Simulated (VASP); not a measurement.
# CrTe2 (P-3m1) in VASP: notebook

Runs on CrTe2. Level: PBEsol. Tasks: single point.

All numbers are computed with VASP 6.6.1; they aren't measurements. Logs are shortened: lines on timing, memory, paths and dates and some standing lists are left out, and cuts for length are marked.

## Step 1: The cell of the first run

It takes space group P-3m1 (No. 164, trigonal). The conventional cell has a = 3.863 Å, b = 3.863 Å, c = 6.200 Å, α = 90.00°, β = 90.00°, γ = 120.00°. Within 3.6 Å of Cr (site symmetry -3m) lie 6 Te at 2.71 Å. Within 3.6 Å of Te (site symmetry 3m) lie 3 Cr at 2.71 Å.

## Step 2: Single point, PBEsol, collinear spin

The input, INCAR:

```
SYSTEM = CrTe2
PREC     = Accurate       ! precision mode
ENCUT    = 520            ! plane-wave cutoff, eV
EDIFF    = 1E-6           ! SCF threshold, eV
ISMEAR   = 0              ! smearing method
SIGMA    = 0.1            ! smearing width, eV
LREAL    = .FALSE.        ! projectors in reciprocal space
LASPH    = .TRUE.         ! aspherical terms in the spheres
NELM     = 150            ! most SCF steps
ALGO     = Normal         ! electronic algorithm
ISIF     = 2              ! what is computed and relaxed
LWAVE    = .FALSE.        ! write WAVECAR
LCHARG   = .FALSE.        ! write CHGCAR
ISPIN    = 2              ! spin polarisation
MAGMOM   = 3 -0.16 -0.16  ! initial moments
LORBIT   = 11             ! projections on sites
NUPDOWN  = 2.5            ! fixed moment
LMAXMIX  = 4              ! l up to which the mixer works
GGA      = PS             ! functional
NBANDS   = 23             ! bands
```

The input, KPOINTS:

```
Automatic mesh
0
G
  12 12 8
  0 0 0
```

The input, POSCAR:

```
CrTe2
1.0
    3.8632595901      0.0000000000      0.0000000000
   -1.9316297951      3.3456809465      0.0000000000
    0.0000000000      0.0000000000      6.1995532122
Cr Te
1 2
Direct
    0.0000000000      0.0000000000      0.5000000000
    0.3333333333      0.6666666667      0.2521245300
    0.6666666667      0.3333333333      0.7478754700
```

Potentials or basis: VASP PAW PBE potentials, release 64 (Cr_pv, Te).

The run is started by

```bash
> cat potpaw_PBE.64/Cr_pv/POTCAR potpaw_PBE.64/Te/POTCAR > POTCAR
> mpirun -np 1 vasp_std > vasp.out
```

OUTCAR:

```text
SYSTEM = CrTe2
   PREC = Accurate
   ENCUT = 520
   EDIFF = 1E-6
   ISMEAR = 0
   LREAL = .FALSE.
   LASPH = .TRUE.
   NELM = 150
   ISIF = 2
   ISPIN = 2
   LORBIT = 11
   NUPDOWN = 2.5
   GGA = PS

 ion  position               nearest neighbor table
   1  0.000  0.000  0.500-   2 2.71   3 2.71   3 2.71   2 2.71   3 2.71   2 2.71
   2  0.333  0.667  0.252-   1 2.71   1 2.71   1 2.71
   3  0.667  0.333  0.748-   1 2.71   1 2.71   1 2.71

  LATTYP: Found a hexagonal cell.
 ALAT       =     3.8632595901
 C/A-ratio  =     1.6047467346

  Lattice vectors:

 A1 = (   3.8632595901,   0.0000000000,   0.0000000000)
 A2 = (  -1.9316297951,   3.3456809465,   0.0000000000)
 A3 = (   0.0000000000,   0.0000000000,   6.1995532122)

Analysis of symmetry for initial positions (statically):
=====================================================================
 Subroutine PRICEL returns:
 Original cell was already a primitive cell.

 Routine SETGRP: Setting up the symmetry group for a
 hexagonal supercell.

 Subroutine GETGRP returns: Found 12 space group operations
 (whereof 12 operations were pure point group operations)
 out of a pool of 24 trial point group operations.

The static configuration has the point symmetry D_3d.

Analysis of symmetry for dynamics (positions and initial velocities):
=====================================================================
 Subroutine PRICEL returns:
 Original cell was already a primitive cell.

 Routine SETGRP: Setting up the symmetry group for a
 hexagonal supercell.

 Subroutine GETGRP returns: Found 12 space group operations
 (whereof 12 operations were pure point group operations)
 out of a pool of 24 trial point group operations.

The dynamic configuration has the point symmetry D_3d.

Analysis of structural, dynamic, and magnetic symmetry:
=====================================================================
 Subroutine PRICEL returns:
 Original cell was already a primitive cell.

 Routine SETGRP: Setting up the symmetry group for a
 hexagonal supercell.

 Subroutine GETGRP returns: Found 12 space group operations
 (whereof 12 operations were pure point group operations)
 out of a pool of 24 trial point group operations.

The overall configuration has the point symmetry D_3d.

[... 113 lines left out ...]
   EMIN   =  10.00;   EMAX   =-10.00  energy-range for DOS
   EFERMI =   0.00;   METHOD = LEGACY
   ISMEAR =     0;   SIGMA  =   0.10  broadening in eV -4-tet -1-fermi 0-gaus
   EFERMI_NEDOS =   21; number of points for ismear=-14 and -15
   IALGO  =     38    algorithm
   IMIX   =      4    mixing-type and parameters
     AMIX     =   0.40;   BMIX     =  1.00
     AMIX_MAG =   1.60;   BMIX_MAG =  1.00
  volume/ion in A,a.u.               =      26.71       180.25
  Fermi-wavevector in a.u.,A,eV,Ry     =   1.095332  2.069877 16.323610  1.199751
  Thomas-Fermi vector in A             =   2.231653
   LORBIT       =     11    0 simple, 1 ext, 2 COOP (PROOUT), +10 PAW based schemes
   GGA     = PS    functional components
   LHFCALC =     F    Hartree Fock is set to
   AEXX    =    0.0000 exact exchange contribution
   IVDW    =     0    specifies the selected vdW correction
   LEPSILON=     F    determine dielectric tensor
   LRPA    =     F    only Hartree local field effects (RPA)
 spin polarized calculation
 Gauss-broadening in eV      SIGMA  =   0.10
  energy-cutoff  :      520.00
  volume of cell :       80.13
 maximum number of plane-waves:      2184
 NGX is ok and might be reduce to    30
   NGX = 15   NGY = 15   NGZ = 23

 number of electron      23.9999993 magnetization       2.5000326

 Free energy of the ion-electron system (eV)
  ---------------------------------------------------
  ext. energy  EPLUGINS =         0.00000000
  ---------------------------------------------------
  free energy    TOTEN  =       -17.67377850 eV

  energy without entropy =      -17.66500609  energy(sigma->0) =      -17.66939229

 E-fermi :   5.9668     XC(G=0):  -9.9228

 val. band max:        5.9821237800   @ k =   0.3333   0.1667   0.2500
 cond. band min:       5.9769433316   @ k =   0.0833   0.0833   0.2500
 fundamental gap:     -0.0051804485
 Fermi energy:         5.9883302425

 spin component 1

 k-point     1 :       0.0000    0.0000    0.0000
  band No.  band energies     occupation
      1     -37.6799      1.00000
      2     -37.6717      1.00000
      3     -37.6717      1.00000
      4      -6.2779      1.00000
      5      -4.4317      1.00000
      6       0.9958      1.00000
[... 613 lines left out ...]
     22      14.1179      0.00000
     23      14.4939      0.00000

 [... further k-points ...]

 spin component 2

 k-point     1 :       0.0000    0.0000    0.0000
  band No.  band energies     occupation
      1     -34.9534      1.00000
      2     -34.9097      1.00000
      3     -34.9097      1.00000
      4      -6.3298      1.00000
      5      -4.5693      1.00000
      6       1.1665      1.00000
[... 613 lines left out ...]
     22      14.7607      0.00000
     23      15.8362      0.00000

 [... further k-points ...]
[... 5 lines left out ...]
  --------------------------------------------------------------------------------------
  -------------------------------------------------------------------------------------
  Total       -2.0285539     -2.0285539     -1.7349090      0.0000000      0.0000000      0.0000000
  in kB      -40.5600353    -40.5600353    -34.6887360      0.0000000      0.0000000      0.0000000
  external PRESSURE =     -38.6029355 kB  Pullay stress =       0.0000000 kB

 VOLUME and BASIS-vectors are now :
 -----------------------------------------------------------------------------
  energy-cutoff  :      520.00
  volume of cell :       80.13
      direct lattice vectors                 reciprocal lattice vectors
     3.863259590  0.000000000  0.000000000     0.258848772  0.149446408  0.000000000
    -1.931629795  3.345680946  0.000000000     0.000000000  0.298892816  0.000000000
     0.000000000  0.000000000  6.199553212     0.000000000  0.000000000  0.161301946

 POSITION                                       TOTAL-FORCE (eV/Angst)
 -----------------------------------------------------------------------------------
      0.00000      0.00000      3.09978        -0.000000      0.000000      0.000000
     -0.00000      2.23045      1.56306        -0.000000      0.000000      0.205402
      1.93163      1.11523      4.63649         0.000000      0.000000     -0.205402
 -----------------------------------------------------------------------------------
    total drift:                                0.000000     -0.000000      0.000000

  FREE ENERGIE OF THE ION-ELECTRON SYSTEM (eV)
  ---------------------------------------------------
  free  energy   TOTEN  =       -17.6737784981 eV

  energy  without entropy=      -17.6650060905  energy(sigma->0) =      -17.66939229

 total charge

# of ion       s       p       d       tot
------------------------------------------
    1        0.278   6.232   4.134  10.644
    2        1.386   1.936   0.038   3.360
    3        1.386   1.936   0.038   3.360
--------------------------------------------------
tot          3.050  10.105   4.209  17.364

 magnetization (x)

# of ion       s       p       d       tot
------------------------------------------
    1        0.040   0.025   2.713   2.778
    2       -0.004  -0.169   0.007  -0.167
    3       -0.004  -0.169   0.007  -0.167
--------------------------------------------------
tot          0.031  -0.313   2.727   2.445
```

OSZICAR:

```text
N       E                     dE             d eps       ncg     rms          rms(c)
DAV:   1     0.146172764511E+03    0.14617E+03   -0.11653E+04 13228   0.918E+02
DAV:   2    -0.112509926198E+02   -0.15742E+03   -0.15140E+03 13237   0.233E+02
DAV:   3    -0.188320904207E+02   -0.75811E+01   -0.75022E+01 15035   0.535E+01
DAV:   4    -0.189664319368E+02   -0.13434E+00   -0.13406E+00 15272   0.688E+00
DAV:   5    -0.189701796389E+02   -0.37477E-02   -0.37328E-02 16346   0.111E+00    0.140E+01
DAV:   6    -0.230494339686E+02   -0.40793E+01   -0.67039E+01 13760   0.419E+01    0.254E+01
DAV:   7    -0.176005159638E+02    0.54489E+01   -0.45431E+01 13717   0.422E+01    0.614E+00
DAV:   8    -0.176515700021E+02   -0.51054E-01   -0.11776E+00 14040   0.563E+00    0.268E+00
DAV:   9    -0.176699828557E+02   -0.18413E-01   -0.25629E-01 14521   0.230E+00    0.115E+00
DAV:  10    -0.176726484237E+02   -0.26656E-02   -0.19917E-02 13465   0.689E-01    0.585E-01
DAV:  11    -0.176733104241E+02   -0.66200E-03   -0.40847E-03 14091   0.400E-01    0.286E-01
DAV:  12    -0.176737350015E+02   -0.42458E-03   -0.15885E-03 14526   0.236E-01    0.104E-01
DAV:  13    -0.176737625911E+02   -0.27590E-04   -0.15287E-04 14083   0.545E-02    0.687E-02
DAV:  14    -0.176737775660E+02   -0.14975E-04   -0.31476E-05 13697   0.290E-02    0.227E-02
DAV:  15    -0.176737784981E+02   -0.93207E-06   -0.42269E-06 14810   0.118E-02
   1 F= -.17673778E+02 E0= -.17669392E+02  d E =-.877241E-02  mag=     2.5000
```

stdout:

```text
POSCAR found type information on POSCAR CrTe
 POSCAR found :  2 types and       3 ions
 scaLAPACK will be used
 -----------------------------------------------------------------------------
|                                                                             |
|                                                                             |
|     You enforced a specific xc type in the INCAR file but a different       |
|     I HOPE YOU KNOW WHAT YOU ARE DOING!                                     |
|                                                                             |
 -----------------------------------------------------------------------------

 LDA part: xc-table for (Slater+PW92), standard interpolation
 POSCAR, INCAR and KPOINTS ok, starting setup
 FFT: planning ... GRIDC
 FFT: planning ... GRID_SOFT
 FFT: planning ... GRID
 WAVECAR not read
 entering main loop
```

Run time: 7.7 min. Hardware: 1 thread of Intel Xeon 8481C, shared host; peak memory 0.5 GiB.

Results:

```yaml
Free_energy: -17.6738 eV
Pressure: -3.9 GPa
Largest_force: 0.205 eV/Å
Net_moment: 2.50 μB per cell
Site_moments: Cr +2.78; Te -0.17 μB
Valence_electrons_inside_the_program's_atomic_spheres: Cr 10.64; Te 3.36
```

Forces in eV/Å, atoms in the order of the input:
```
Cr   0.000  0.000  0.000
Te   0.000  0.000  0.205
Te   0.000  0.000 -0.205
```

Caveat: the cell stands under tension; the PAW data sets were made with another functional, which shifts forces and pressure a little; spin-orbit coupling is left out, which moves the levels of the heavy elements; this functional lacks dispersion, which binds layers or chains, so the pressure and a relaxed spacing across them are unreliable; the total moment is fixed, so each spin has its own Fermi level and the state may be an excited one; a cell with one magnetic atom can't hold antiferromagnetic order, which such compounds often take.

## Step 3: Single point, PBEsol, collinear spin

The input, INCAR:

```
PREC     = Accurate       # precision mode
ENCUT    = 520            # plane-wave cutoff, eV
EDIFF    = 1E-6           # SCF threshold, eV
ISMEAR   = 0              # smearing method
SIGMA    = 0.1            # smearing width, eV
LREAL    = False          # projectors in reciprocal space
LASPH    = True           # aspherical terms in the spheres
NELM     = 150            # most SCF steps
ALGO     = Normal         # electronic algorithm
ISIF     = 2              # what is computed and relaxed
LWAVE    = False          # write WAVECAR
LCHARG   = True           # write CHGCAR
ISPIN    = 2              # spin polarisation
MAGMOM   = 3.14 -0.06 -0.06 # initial moments
LORBIT   = 11             # projections on sites
NUPDOWN  = 3.0            # fixed moment
LMAXMIX  = 4              # l up to which the mixer works
GGA      = PS             # functional
LELF     = True           # ELF
LVHAR    = True         
NBANDS   = 23             # bands
```

The input, KPOINTS:

```
regular mesh
0
Gamma
  12 12 8
```

POSCAR is that of step 2.

Potentials or basis: VASP PAW PBE potentials, release 64 (Cr_pv, Te).

The run is started by

```bash
> cat potpaw_PBE.64/Cr_pv/POTCAR potpaw_PBE.64/Te/POTCAR > POTCAR
> mpirun -np 1 vasp_std > vasp.out
```

Run time: 5.7 min. Hardware: 1 thread of Intel Xeon Platinum 8488C (Sapphire Rapids), shared host; peak memory 0.49 GiB.

Results (log left out):

```
Free energy                                           : -17.5887 eV
Pressure                                              : -3.2 GPa
Largest force                                         : 0.249 eV/Å
Net moment                                            : 3.00 μB per cell
Site moments                                          : Cr +2.92; Te -0.07 μB
Valence electrons inside the program's atomic spheres : Cr 10.65; Te 3.36
```

Forces on the atoms (eV/Å):
```
Cr   0.000  0.000  0.000
Te   0.000  0.000  0.249
Te   0.000  0.000 -0.249
```

Stress tensor (GPa, compression positive):
```
-2.95  0.00  0.00
 0.00 -2.95  0.00
 0.00  0.00 -3.73
```

Caveat: the cell stands under tension; the PAW data sets were made with another functional, which shifts forces and pressure a little; spin-orbit coupling is left out, which moves the levels of the heavy elements; this functional lacks dispersion, which binds layers or chains, so the pressure and a relaxed spacing across them are unreliable; the total moment is fixed, so each spin has its own Fermi level and the state may be an excited one; a cell with one magnetic atom can't hold antiferromagnetic order, which such compounds often take.
